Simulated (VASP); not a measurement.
## Co2Si: molecular dynamics

How do the atoms of Co2Si move at these temperatures? The start is a cell from a database of measured crystal structures.

Main program and level: VASP 6.6.1; PBE, spin-polarised from a ferromagnetic start; plane waves and PAW (Co, Si).

**1. Starting point**

Symmetry: Pnma, No. 62, orthorhombic system. The conventional cell has a = 4.918 Å, b = 3.738 Å, c = 7.109 Å, α = 90.00°, β = 90.00°, γ = 90.00°. Nearest to Co lie 5 Si at 2.32 to 2.62 Å and 5 Co at 2.54 to 2.65 Å. Nearest to Co lie 5 Si at 2.34 to 2.57 Å and 5 Co at 2.50 to 2.59 Å. Nearest to Si lie 10 Co at 2.32 to 2.62 Å. Farther neighbours are not listed.

**2. Relax the host**

First cell and atoms are relaxed at a raised cutoff, so that later runs start from this functional's own cell.

INCAR

```
SYSTEM = Co2Si
PREC = Normal
ENCUT = 350
EDIFF = 1E-05
NELM = 120
ISMEAR = 1
SIGMA = 0.15
LREAL = Auto
ALGO = Normal
GGA = PE
NBANDS = 72
ISPIN = 2
MAGMOM = 2 2 2 2 2 2 2 2 0 0 0 0
LASPH = .TRUE.
LMAXMIX = 4
LORBIT = 11
LWAVE = .FALSE.
LCHARG = .FALSE.
KPAR = 2
NCORE = 2
IBRION = 2
NSW = 40
ISIF = 3
EDIFFG = -0.03
POTIM = 0.4
```

POSCAR

```
Co2Si
1.0
    4.9180000000      0.0000000000      0.0000000000
    0.0000000000      3.7380000000      0.0000000000
    0.0000000000      0.0000000000      7.1090000000
Co Si
8 4
Direct
    0.3260000000      0.7500000000      0.9380000000
    0.6740000000      0.2500000000      0.0620000000
    0.1740000000      0.2500000000      0.4380000000
    0.8260000000      0.7500000000      0.5620000000
    0.4620000000      0.7500000000      0.2820000000
    0.5380000000      0.2500000000      0.7180000000
    0.0380000000      0.2500000000      0.7820000000
    0.9620000000      0.7500000000      0.2180000000
    0.7980000000      0.7500000000      0.8890000000
    0.2020000000      0.2500000000      0.1110000000
    0.7020000000      0.2500000000      0.3890000000
    0.2980000000      0.7500000000      0.6110000000
```

KPOINTS

```
Automatic mesh
0
Gamma
3 4 2
0 0 0
```

PAW data sets: Co and Si (PBE family, release 64).

On the command line:

```sh
$ mpirun -np 4 vasp_std
```

What it wrote:

```text
[banner, memory and clock lines left out]
running    4 mpi-ranks, on    1 nodes
 distrk:  each k-point on    2 cores,    2 groups
 distr:  one band on    2 cores,    1 groups

 POSCAR found type information on POSCAR CoSi
 POSCAR found :  2 types and      12 ions
 LDA part: xc-table for (Slater+PW92), standard interpolation
 POSCAR, INCAR and KPOINTS ok, starting setup
 FFT: planning ... GRIDC
 FFT: planning ... GRID_SOFT
 FFT: planning ... GRID
 WAVECAR not read
 entering main loop
       N       E                     dE             d eps       ncg     rms          rms(c)
DAV:   1     0.567698992179E+03    0.56770E+03   -0.26981E+04  3456   0.112E+03
DAV:   2    -0.362197467882E+02   -0.60392E+03   -0.55684E+03  3456   0.289E+02
DAV:   3    -0.918269629142E+02   -0.55607E+02   -0.48803E+02  3720   0.105E+02
DAV:   4    -0.937316588639E+02   -0.19047E+01   -0.18874E+01  3984   0.207E+01
DAV:   5    -0.937906769281E+02   -0.59018E-01   -0.58999E-01  4296   0.296E+00    0.367E+01
DAV:   6    -0.962775707840E+02   -0.24869E+01   -0.10159E+02  4224   0.105E+02    0.322E+01
DAV:   7    -0.845159017301E+02    0.11762E+02   -0.45486E+01  4056   0.794E+01    0.191E+01
DAV:   8    -0.871796787517E+02   -0.26638E+01   -0.14757E+01  4392   0.678E+01    0.250E+01
DAV:   9    -0.834076330998E+02    0.37720E+01   -0.41128E+00  4352   0.357E+01    0.424E+00
DAV:  10    -0.834214361503E+02   -0.13803E-01   -0.78483E-01  4104   0.554E+00    0.206E+00
DAV:  11    -0.834153373567E+02    0.60988E-02   -0.54115E-02  4792   0.172E+00    0.940E-01
DAV:  12    -0.834151085333E+02    0.22882E-03   -0.94243E-03  4392   0.741E-01    0.315E-01
DAV:  13    -0.834148615710E+02    0.24696E-03   -0.14432E-03  4072   0.298E-01    0.167E-01
DAV:  14    -0.834148472510E+02    0.14320E-04   -0.18959E-04  4592   0.109E-01    0.903E-02
DAV:  15    -0.834148649259E+02   -0.17675E-04   -0.46316E-05  3592   0.525E-02    0.340E-02
DAV:  16    -0.834148665484E+02   -0.16226E-05   -0.10581E-05  2152   0.387E-02
   1 F= -.83414867E+02 E0= -.83417131E+02  d E =-.834149E+02  mag=     2.8180
 curvature:   0.00 expect dE= 0.000E+00 dE for cont linesearch  0.000E+00
 trial: gam= 0.00000 g(F)=  0.106E-01 g(S)=  0.222E+00 ort = 0.000E+00 (trialstep = 0.100E+01)
 search vector abs. value=  0.233E+00
 bond charge predicted
       N       E                     dE             d eps       ncg     rms          rms(c)
DAV:   1    -0.858180695860E+02   -0.24032E+01   -0.24513E+01  3832   0.419E+01    0.133E+01
DAV:   2    -0.857069821437E+02    0.11109E+00   -0.16259E+01  3984   0.442E+01    0.105E+01
DAV:   3    -0.838174488873E+02    0.18895E+01   -0.60867E+00  3992   0.310E+01    0.755E+00
DAV:   4    -0.835533285503E+02    0.26412E+00   -0.13935E+00  4304   0.177E+01    0.289E+00
DAV:   5    -0.834649949108E+02    0.88334E-01   -0.11791E-01  4928   0.389E+00    0.118E+00
DAV:   6    -0.834491931946E+02    0.15802E-01   -0.16887E-02  4632   0.115E+00    0.549E-01
DAV:   7    -0.834478252644E+02    0.13679E-02   -0.33477E-03  5008   0.421E-01    0.192E-01
DAV:   8    -0.834478035868E+02    0.21678E-04   -0.86411E-04  3736   0.211E-01    0.490E-02
DAV:   9    -0.834478126414E+02   -0.90546E-05   -0.56805E-05  3888   0.583E-02
   2 F= -.83447813E+02 E0= -.83446438E+02  d E =-.329461E-01  mag=     2.0489
[... from here on, the cycles between the ionic steps are left out ...]
   3 F= -.83482643E+02 E0= -.83482721E+02  d E =-.677760E-01  mag=     2.4316
   4 F= -.83482637E+02 E0= -.83482691E+02  d E =-.677701E-01  mag=     2.4279
   5 F= -.83473670E+02 E0= -.83473000E+02  d E =-.588039E-01  mag=     2.2625
   6 F= -.83482518E+02 E0= -.83482412E+02  d E =-.676518E-01  mag=     2.3890
   7 F= -.83487309E+02 E0= -.83487168E+02  d E =-.479015E-02  mag=     2.3833
   8 F= -.83490231E+02 E0= -.83489917E+02  d E =-.771227E-02  mag=     2.3467
   9 F= -.83492569E+02 E0= -.83492491E+02  d E =-.233859E-02  mag=     2.3689
  10 F= -.83492577E+02 E0= -.83492518E+02  d E =-.234593E-02  mag=     2.3738
  11 F= -.83494119E+02 E0= -.83493978E+02  d E =-.154252E-02  mag=     2.3421
  12 F= -.83494136E+02 E0= -.83493969E+02  d E =-.155911E-02  mag=     2.3352
  13 F= -.83493960E+02 E0= -.83493763E+02  d E =-.138345E-02  mag=     2.3233
  14 F= -.83494117E+02 E0= -.83493932E+02  d E =-.154047E-02  mag=     2.3292
  15 F= -.83494140E+02 E0= -.83493956E+02  d E =-.156312E-02  mag=     2.3300
  16 F= -.83491253E+02 E0= -.83490566E+02  d E =0.288623E-02  mag=     2.2339
  17 F= -.83494135E+02 E0= -.83493718E+02  d E =0.417356E-05  mag=     2.2851
  18 F= -.83494186E+02 E0= -.83493870E+02  d E =-.459272E-04  mag=     2.3027
  19 F= -.83494174E+02 E0= -.83493918E+02  d E =-.340195E-04  mag=     2.3150
  20 F= -.83494166E+02 E0= -.83493929E+02  d E =-.268004E-04  mag=     2.3203
  21 F= -.83494170E+02 E0= -.83493943E+02  d E =-.301756E-04  mag=     2.3213
  22 F= -.83494167E+02 E0= -.83493944E+02  d E =-.273471E-04  mag=     2.3228
  23 F= -.83494168E+02 E0= -.83493948E+02  d E =-.286770E-04  mag=     2.3233
 curvature:  -0.03 expect dE=-0.278E-04 dE for cont linesearch -0.183E-07
 trial: gam= 0.15471 g(F)=  0.635E-03 g(S)=  0.212E-03 ort =-0.603E-04 (trialstep = 0.761E+00)
 search vector abs. value=  0.984E-03
 bond charge predicted
       N       E                     dE             d eps       ncg     rms          rms(c)
DAV:   1    -0.834946479372E+02   -0.47984E-03   -0.36720E-02  3488   0.626E-01    0.758E-02
DAV:   2    -0.834946755629E+02   -0.27626E-04   -0.11067E-03  5032   0.217E-01    0.541E-02
DAV:   3    -0.834947911727E+02   -0.11561E-03   -0.27908E-04  4120   0.317E-01    0.144E-01
DAV:   4    -0.834946385297E+02    0.15264E-03   -0.13729E-04  3960   0.252E-01    0.160E-02
DAV:   5    -0.834946377413E+02    0.78839E-06   -0.17889E-05  1968   0.259E-02
  24 F= -.83494638E+02 E0= -.83494357E+02  d E =-.469392E-03  mag=     2.3311
 trial-energy change:   -0.000469  1 .order   -0.000472   -0.000638   -0.000307
 step:   1.4662(harm=  1.4662)  dis= 0.00326  next Energy=   -83.494783 (dE=-0.614E-03)
 reached required accuracy - stopping structural energy minimisation
```

It took 2.6 min on 4 MPI ranks of Intel Xeon 6975P-C (Granite Rapids), shared host; peak memory 0.63 GiB; 10 min of CPU time.

Lines that name or quote the potential files are left out of all logs, and their timing lines are given in words.

OUTCAR, selected parts (step 2):

```text
ion  position               nearest neighbor table
   1  0.326  0.750  0.938-  10 2.32  10 2.32  12 2.33   9 2.35   5 2.54   7 2.59   7 2.59   9 2.62
                             6 2.65   6 2.65   8 2.68   2 2.68   2 2.68
   2  0.674  0.250  0.062-   9 2.32   9 2.32  11 2.33  10 2.35   6 2.54   8 2.59   8 2.59  10 2.62
                             5 2.65   5 2.65   7 2.68   1 2.68   1 2.68
   3  0.174  0.250  0.438-  12 2.32  12 2.32  10 2.33  11 2.35   7 2.54   5 2.59   5 2.59  11 2.62
                             8 2.65   8 2.65   6 2.68   4 2.68   4 2.68
   4  0.826  0.750  0.562-  11 2.32  11 2.32   9 2.33  12 2.35   8 2.54   6 2.59   6 2.59  12 2.62
                             7 2.65   7 2.65   5 2.68   3 2.68   3 2.68
   5  0.462  0.750  0.282-  11 2.34  11 2.34  12 2.47   8 2.50   8 2.50   1 2.54  10 2.57  10 2.57
                             3 2.59   3 2.59   2 2.65   2 2.65   4 2.68
   6  0.538  0.250  0.718-  12 2.34  12 2.34  11 2.47   7 2.50   7 2.50   2 2.54   9 2.57   9 2.57
                             4 2.59   4 2.59   1 2.65   1 2.65   3 2.68
   7  0.038  0.250  0.782-   9 2.34   9 2.34  10 2.47   6 2.50   6 2.50   3 2.54  12 2.57  12 2.57
                             1 2.59   1 2.59   4 2.65   4 2.65   2 2.68
   8  0.962  0.750  0.218-  10 2.34  10 2.34   9 2.47   5 2.50   5 2.50   4 2.54  11 2.57  11 2.57
                             2 2.59   2 2.59   3 2.65   3 2.65   1 2.68
   9  0.798  0.750  0.889-   2 2.32   2 2.32   4 2.33   7 2.34   7 2.34   1 2.35   8 2.47   6 2.57
                             6 2.57   1 2.62
  10  0.202  0.250  0.111-   1 2.32   1 2.32   3 2.33   8 2.34   8 2.34   2 2.35   7 2.47   5 2.57
                             5 2.57   2 2.62
  11  0.702  0.250  0.389-   4 2.32   4 2.32   2 2.33   5 2.34   5 2.34   3 2.35   6 2.47   8 2.57
                             8 2.57   3 2.62
  12  0.298  0.750  0.611-   3 2.32   3 2.32   1 2.33   6 2.34   6 2.34   4 2.35   5 2.47   7 2.57
                             7 2.57   4 2.62

  LATTYP: Found a simple orthorhombic cell.
 ALAT       =     3.7380000000
 B/A-ratio  =     1.3156768325
 C/A-ratio  =     1.9018191546

 Subroutine GETGRP returns: Found  8 space group operations
 (whereof  2 operations were pure point group operations)

The static configuration has the point symmetry S_2 .
 The point group associated with its full space group is D_2h.

 Found     12 irreducible k-points:

   k-points           NKPTS =     12   k-points in BZ     NKDIM =     12   number of bands    NBANDS=     72

   dimension x,y,z NGX =    24 NGY =   18 NGZ =   36
   dimension x,y,z NGXF=    48 NGYF=   36 NGZF=   72

   ENCUT  =  350.0 eV  25.72 Ry    5.07 a.u.   7.50  5.70 10.84*2*pi/ulx,y,z

   NELECT =      88.0000    total number of electrons

 k-points in reciprocal lattice and weights: Automatic mesh
   0.00000000  0.00000000  0.00000000       0.042
   0.33333333  0.00000000  0.00000000       0.083
   0.00000000  0.25000000  0.00000000       0.083
   0.33333333  0.25000000  0.00000000       0.167
   0.00000000  0.50000000  0.00000000       0.042
   0.33333333  0.50000000  0.00000000       0.083
   0.00000000  0.00000000  0.50000000       0.042
   0.33333333  0.00000000  0.50000000       0.083
   0.00000000  0.25000000  0.50000000       0.083
   0.33333333  0.25000000  0.50000000       0.167
   0.00000000  0.50000000  0.50000000       0.042
   0.33333333  0.50000000  0.50000000       0.083

 average (electrostatic) potential at core
       1 -76.6889       2 -76.6889       3 -76.6889       4 -76.6889       5 -76.7228
       6 -76.7228       7 -76.7228       8 -76.7228       9 -77.6469      10 -77.6469
      11 -77.6469      12 -77.6469

 E-fermi :  11.6149

 spin component 1
 k-point     1 :       0.0000    0.0000    0.0000
  band No.  band energies     occupation
    ...
     42      11.1820      1.00017
     43      11.3162      1.00822
     44      11.3790      1.02433
     45      11.4764      1.01520
     46      11.4953      0.98937
     47      11.9327     -0.00534
     48      12.3661     -0.00000
     49      13.1826     -0.00000
     50      13.5499     -0.00000
     51      14.0515     -0.00000
    ...

 k-point     2 :       0.3333    0.0000    0.0000
  band No.  band energies     occupation
    ...
     42      11.1683      1.00011
     43      11.3547      1.01706
     44      11.4116      1.03326
     45      11.4610      1.02764
     46      11.4920      0.99476
     47      12.6995     -0.00000
     48      13.7603     -0.00000
     49      14.6569      0.00000
     50      14.7200      0.00000
     51      14.9307      0.00000
    ...

 k-point     3 :       0.0000    0.2500    0.0000
  band No.  band energies     occupation
    ...
     41      10.8745      1.00000
     42      11.1088      1.00001
     43      11.2600      1.00206
     44      11.4412      1.03470
     45      11.4861      1.00359
     46      11.8236     -0.03209
     47      12.0113     -0.00060
     48      12.3316     -0.00000
     49      12.7083     -0.00000
     50      12.7132     -0.00000
    ...

 k-point     4 :       0.3333    0.2500    0.0000
  band No.  band energies     occupation
    ...
     42      11.1655      1.00010
     43      11.2053      1.00039
     44      11.2751      1.00309
     45      11.4780      1.01356
     46      11.5192      0.93624
     47      11.9654     -0.00233
     48      12.5185     -0.00000
     49      12.9178     -0.00000
     50      13.2443     -0.00000
     51      13.7804     -0.00000
    ...

 k-point     5 :       0.0000    0.5000    0.0000
  band No.  band energies     occupation
    ...
     44      11.0799      1.00000
     45      11.5160      0.94494
     46      11.5160      0.94494
     47      11.5378      0.87762
     48      11.5378      0.87762
     49      13.2752     -0.00000
     50      13.2752     -0.00000
     51      13.7766     -0.00000
     52      13.7766     -0.00000
     53      14.4769     -0.00000
    ...

 k-point     6 :       0.3333    0.5000    0.0000
  band No.  band energies     occupation
    ...
     40      10.6787      1.00000
     41      10.9407      1.00000
     42      10.9407      1.00000
     43      11.0983      1.00001
     44      11.0983      1.00001
     45      11.6216      0.46236
     46      11.6216      0.46236
     47      11.6795      0.17023
     48      11.6795      0.17023
     49      12.7275     -0.00000
    ...

  Total        0.1091943      0.1787021      0.1967344     -0.0000000      0.0000000      0.0000000
  in kB        1.3756707      2.2513555      2.4785341     -0.0000000      0.0000000      0.0000000
  external PRESSURE =       2.0351868 kB  Pullay stress =       0.0000000 kB

  energy-cutoff  :      350.00
  volume of cell :      127.17
      direct lattice vectors                 reciprocal lattice vectors
     4.878585434 -0.000000000  0.000000000     0.204977450 -0.000000000  0.000000000
     0.000000000  3.706067847  0.000000000     0.000000000  0.269827764  0.000000000
     0.000000000  0.000000000  7.033779878     0.000000000  0.000000000  0.142171068

 POSITION                                       TOTAL-FORCE (eV/Angst)
 -----------------------------------------------------------------------------------
      1.59139      2.77955      6.58058         0.011689     -0.000000      0.008498
      3.28719      0.92652      0.45320        -0.011689      0.000000     -0.008498
      0.84790      0.92652      3.06369        -0.011689      0.000000      0.008498
      4.03069      2.77955      3.97009         0.011689     -0.000000     -0.008498
      2.25332      2.77955      1.98380         0.019360     -0.000000     -0.003689
      2.62527      0.92652      5.04998        -0.019360      0.000000      0.003689
      0.18598      0.92652      5.50069        -0.019360      0.000000     -0.003689
      4.69261      2.77955      1.53309         0.019360     -0.000000      0.003689
      3.88690      2.77955      6.28333         0.011260     -0.000000      0.022001
      0.99169      0.92652      0.75045        -0.011260      0.000000     -0.022001
      3.43098      0.92652      2.76644        -0.011260      0.000000      0.022001
      1.44761      2.77955      4.26734         0.011260     -0.000000     -0.022001
 -----------------------------------------------------------------------------------
    total drift:                                0.000000     -0.000000      0.000000

  FREE ENERGIE OF THE ION-ELECTRON SYSTEM (eV)
  ---------------------------------------------------
  free  energy   TOTEN  =       -83.4946377413 eV

  energy  without entropy=      -83.4937963407  energy(sigma->0) =      -83.49435727

 reached required accuracy - stopping structural energy minimisation

 total charge
# of ion       s       p       d       tot
------------------------------------------
    1        0.459   0.593   7.494   8.547
    2        0.459   0.593   7.494   8.547
    3        0.459   0.593   7.494   8.547
    4        0.459   0.593   7.494   8.547
    5        0.440   0.564   7.439   8.444
    6        0.440   0.564   7.439   8.444
    7        0.440   0.564   7.439   8.444
    8        0.440   0.564   7.439   8.444
    9        0.731   0.911   0.000   1.642
   10        0.731   0.911   0.000   1.642
   11        0.731   0.911   0.000   1.642
   12        0.731   0.911   0.000   1.642
--------------------------------------------------
tot          6.524   8.271  59.736  74.530

 magnetization (x)
# of ion       s       p       d       tot
------------------------------------------
    1       -0.003  -0.010   0.278   0.264
    2       -0.003  -0.010   0.278   0.264
    3       -0.003  -0.010   0.278   0.264
    4       -0.003  -0.010   0.278   0.264
    5       -0.001  -0.007   0.378   0.370
    6       -0.001  -0.007   0.378   0.370
    7       -0.001  -0.007   0.378   0.370
    8       -0.001  -0.007   0.378   0.370
    9       -0.003  -0.015   0.000  -0.018
   10       -0.003  -0.015   0.000  -0.018
   11       -0.003  -0.015   0.000  -0.018
   12       -0.003  -0.015   0.000  -0.018
--------------------------------------------------
tot         -0.030  -0.129   2.622   2.464

[... 6 further parts left out ...]
```

CONTCAR:

```
Co2Si
   1.00000000000000
     4.8785854336590599   -0.0000000000000000    0.0000000000000000
     0.0000000000000000    3.7060678466684651    0.0000000000000000
     0.0000000000000000    0.0000000000000000    7.0337798780926875
  Co              Si
     8     4
Direct
     0.3261998091846555    0.7500000000000000    0.9355678023588185
     0.6738001908153447    0.2500000000000000    0.0644321976411814
     0.1738001908153447    0.2500000000000000    0.4355678023588186
     0.8261998091846553    0.7500000000000000    0.5644321976411815
     0.4618792789274382    0.7500000000000000    0.2820396402300527
     0.5381207210725616    0.2500000000000000    0.7179603597699471
     0.0381207210725617    0.2500000000000000    0.7820396402300529
     0.9618792789274384    0.7500000000000000    0.2179603597699474
     0.7967269078254063    0.7500000000000000    0.8933082954748771
     0.2032730921745937    0.2500000000000000    0.1066917045251229
     0.7032730921745937    0.2500000000000000    0.3933082954748769
     0.2967269078254062    0.7500000000000000    0.6066917045251229
```

The magnetic state follows from one typed start and may not be the lowest. The k-mesh is coarse for a metal. The run keeps the 8 symmetry operations of its start, so it cannot find a distortion of lower symmetry.

(Part 1 of 5 ends here.)

[Lines on the potential files, build, host, timing and source positions are cut from VASP's logs without a mark.]

[Logs are printed without paths, hosts, clocks, repeated set-up lines and the standing remarks that a program may print on its own settings, such as how far it seeks lower states.]

[Hosts, paths, dates, database ids (printed as entryN), source tags and the programs' standing remarks are cut or masked in the printed files.]

[Runs that stopped without an error message from VASP are left out.]
